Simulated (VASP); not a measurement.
# SiO₂: convergence, optical spectrum of independent particles

SiO₂, P4_2/mnm (no. 136), 6 atoms in the cell. PBE, independent-particle dielectric function; PAW potentials Si, O (PBE set). VASP 6.6.1.

Wanted: ε at zero frequency, electronic within 1 %; spectrum (imaginary part of ε) within 10 %.

POSCAR:
```
SiO2
1.0
    4.2331690000      0.0000000000      0.0000000000
    0.0000000000      4.2331690000      0.0000000000
    0.0000000000      0.0000000000      2.6934950000
Si O
2 4
Direct
    0.0000000000      0.0000000000      0.0000000000
    0.5000000000      0.5000000000      0.5000000000
    0.8068390000      0.1931610000      0.5000000000
    0.3068390000      0.3068390000      0.0000000000
    0.1931610000      0.8068390000      0.5000000000
    0.6931610000      0.6931610000      0.0000000000
```

The series start from Bands in all (NBANDS): 46; Plane-wave cutoff (eV): 450; Energy points: 2000; k mesh: 6 × 6 × 10; Precision mode: Accurate; Electronic algorithm: Normal. Each series keeps the choices made before it, and each single choice may use up half of a tolerance. Times cover all steps of a run.

## Bands in all (NBANDS)

| Bands in all (NBANDS) | ε at zero frequency, electronic | Spectrum (imaginary part of ε), largest deviation against the largest value | Time (s) |
|---|---|---|---|
| 25 | 3.033 | 27 % | 17 |
| 34 | 3.401 | 0.78 % | 18 |
| 46 | 3.484 | 0.85 % | 20 |
| 64 | 3.521 | 0.55 % | 23 |
| 88 | 3.535 | 0.63 % | 28 |
| 136 (reference) | 3.543 | 0 % | 37 |

Chosen: 88, the loosest value from which every tighter one stays within half of the tolerance.

## Plane-wave cutoff (eV)

| Plane-wave cutoff (eV) | ε at zero frequency, electronic | Spectrum (imaginary part of ε), largest deviation against the largest value | Time (s) |
|---|---|---|---|
| 240 | 3.467 | 14 % | 9.2 |
| 300 | 3.502 | 8.4 % | 12 |
| 360 | 3.526 | 3.5 % | 19 |
| 450 | 3.535 | 0.61 % | 28 |
| 540 (reference) | 3.538 | 0 % | 30 |

Chosen: 360.

## Energy points

| Energy points | ε at zero frequency, electronic | Spectrum (imaginary part of ε), largest deviation against the largest value | Time (s) |
|---|---|---|---|
| default | 3.526 | 15 % | 18 |
| 1500 | 3.526 | 0.76 % | 18 |
| 2000 | 3.526 | 0.2 % | 19 |
| 4000 (reference) | 3.526 | 0 % | 20 |

Chosen: 1500.

## k mesh

| k mesh | ε at zero frequency, electronic | Spectrum (imaginary part of ε), largest deviation against the largest value | Time (s) |
|---|---|---|---|
| 3 × 3 × 4 | 3.573 | 43 % | 9.7 |
| 4 × 4 × 6 | 3.53 | 45 % | 11 |
| 5 × 5 × 8 | 3.526 | 17 % | 13 |
| 6 × 6 × 10 | 3.526 | 16 % | 18 |
| 8 × 8 × 13 (reference) | 3.525 | 0 % | 29 |

Chosen: 8 × 8 × 13; the next looser run is off by more than half of the tolerance, so convergence isn't shown beyond this value.

## Precision mode

| Precision mode | ε at zero frequency, electronic | Spectrum (imaginary part of ε), largest deviation against the largest value | Time (s) |
|---|---|---|---|
| Accurate | 3.525 | 0 % | 29 |
| Normal | 3.525 | 0.051 % | 18 |
| Single | 3.525 | 0.034 % | 26 |

Chosen: Normal, the fastest of those that stay within half of the tolerance.

## Electronic algorithm

| Electronic algorithm | ε at zero frequency, electronic | Spectrum (imaginary part of ε), largest deviation against the largest value | Time (s) |
|---|---|---|---|
| Normal | 3.525 | 0 % | 18 |
| Fast | 3.525 | 0.1 % | 16 |

Chosen: Normal; no other choice that stays within half of the tolerance saves 30 % of the time.

## All choices together

| Input | ε at zero frequency, electronic | Spectrum (imaginary part of ε), largest deviation against the largest value | Time (s) |
|---|---|---|---|
| bands, energy points, smearing and complex shift left to the defaults, ground-state mesh (naive) | 2.435 | 74 % | 16 |
| chosen settings | 3.525 | 3.1 % | 18 |
| reference settings throughout | 3.546 | 0 % | 53 |

The chosen settings stay within the tolerance of the reference run, but the reference itself isn't shown to be converged in: k mesh.

## The input

INCAR.step1:
```
PREC = Normal
ENCUT = 360
ISMEAR = 0
SIGMA = 0.02
EDIFF = 1E-7
LASPH = T
KPAR = 4
LWAVE = F
LCHARG = T
GGA = PE
```

INCAR.step2:
```
PREC = Normal
ENCUT = 360
ISMEAR = 0
SIGMA = 0.05
EDIFF = 1E-6
LASPH = T
KPAR = 4
LWAVE = F
LCHARG = F
ICHARG = 11
LOPTICS = T
NBANDS = 88
NEDOS = 1500
CSHIFT = 0.1
ALGO = Normal
GGA = PE
```

KPOINTS.step1:
```
k-points
0
Gamma
  6 6 10
```

KPOINTS.step2:
```
Automatic mesh
0
Gamma
  8 8 13
  0 0 0
```

Commands (each step's output is kept before the next begins):
```
cat potpaw_PBE.64/Si/POTCAR potpaw_PBE.64/O/POTCAR > POTCAR
cp INCAR.step1 INCAR
cp KPOINTS.step1 KPOINTS
mpirun -np 4 vasp_std > vasp.out
cp INCAR.step2 INCAR
cp KPOINTS.step2 KPOINTS
mpirun -np 4 vasp_std > vasp.out
```

Limits: The pull between electron and hole is left out; the onset follows the functional's gap, which semilocal functionals usually make too small; ε and the spectrum are means over the tensor's diagonal, which can differ by direction here.

The chosen input took VASP 6.6.1 18 s on 4 cores (Intel Xeon Platinum 8375C @ 2.90GHz (Ice Lake)), a shared host.

## An input that fails: CSHIFT 1.5

It runs to its end, but against the unchanged starting input it is off by 0.98 % in the ε at zero frequency, electronic, 35 % in the spectrum (imaginary part of ε).

Changes against the starting input:
```
(step 2)
- CSHIFT = 0.1
+ CSHIFT = 1.5
```
